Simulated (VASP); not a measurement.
Crystal: CsGeI3.

```
I Cs Ge
1.0
     4.20863    2.42985    3.56159
    -4.20863    2.42985    3.56159
     0.00000   -4.85971    3.56159
I Cs Ge
3 1 1
Direct
  0.50693 0.99874 0.50693
  0.50693 0.50693 0.99874
  0.99874 0.50693 0.50693
  0.01000 0.01000 0.01000
  0.53943 0.53943 0.53943
```

| Quantity | Value |
| --- | --- |
| Program | VASP 6.6.1 |
| Task | relaxation of cell and atoms |
| Functional | PBE |
| Potentials or basis | VASP PAW PBE potentials, release 64 (I, Cs_sv, Ge_d) |
| Cutoff | 600 eV |
| k mesh | 3 × 3 × 3 |
| Occupations | fermi-dirac, width 0.1 eV |
| Spin | no spin polarisation |

At the start: pressure 0.3 GPa; volume 43.71 Å³/atom.

Where does the relaxation end?

Over 13 steps the energy falls by 4.7 meV/atom and the volume is 42.56 Å³/atom (-2.6 %); space group R3m (No. 160, to 0.05 Å).

The path:
```
step  energy change (eV)  largest force (eV/Å)  pressure (GPa)  volume (Å³)
   1              0.0000                0.2798            0.30       218.53
   2             -0.0089                0.1494           -0.02       221.15
   3             -0.0098                0.0937           -0.17       222.42
   4             -0.0123                0.0887           -0.15       221.31
   5             -0.0180                0.0769           -0.05       218.01
   6             -0.0198                0.0772            0.23       211.49
   7             -0.0207                0.0774            0.11       213.93
   8             -0.0222                0.0320           -0.05       214.70
   9             -0.0222                0.0329           -0.05       214.73
  10             -0.0229                0.0262           -0.02       213.97
  11             -0.0235                0.0113            0.06       212.31
  12             -0.0237                0.0082           -0.05       213.05
  13             -0.0237                0.0087            0.02       212.80
```

Final structure:
```
I Cs Ge
1.0
     4.21438    2.43317    3.45873
    -4.21438    2.43317    3.45873
     0.00000   -4.86635    3.45873
I Cs Ge
3 1 1
Direct
  0.50958 0.00836 0.50958
  0.50958 0.50958 0.00836
  0.00836 0.50958 0.50958
  0.01013 0.01013 0.01013
  0.52439 0.52439 0.52439
```

Time and hardware: the PBE cell relaxation behind this (5 atoms in its input) took 2.3 min of wall time on one MPI rank of Intel Xeon 6975P-C (Granite Rapids). Command: `mpirun -np 1 vasp_std > vasp.out`. The host was shared with other jobs, which can slow a run.
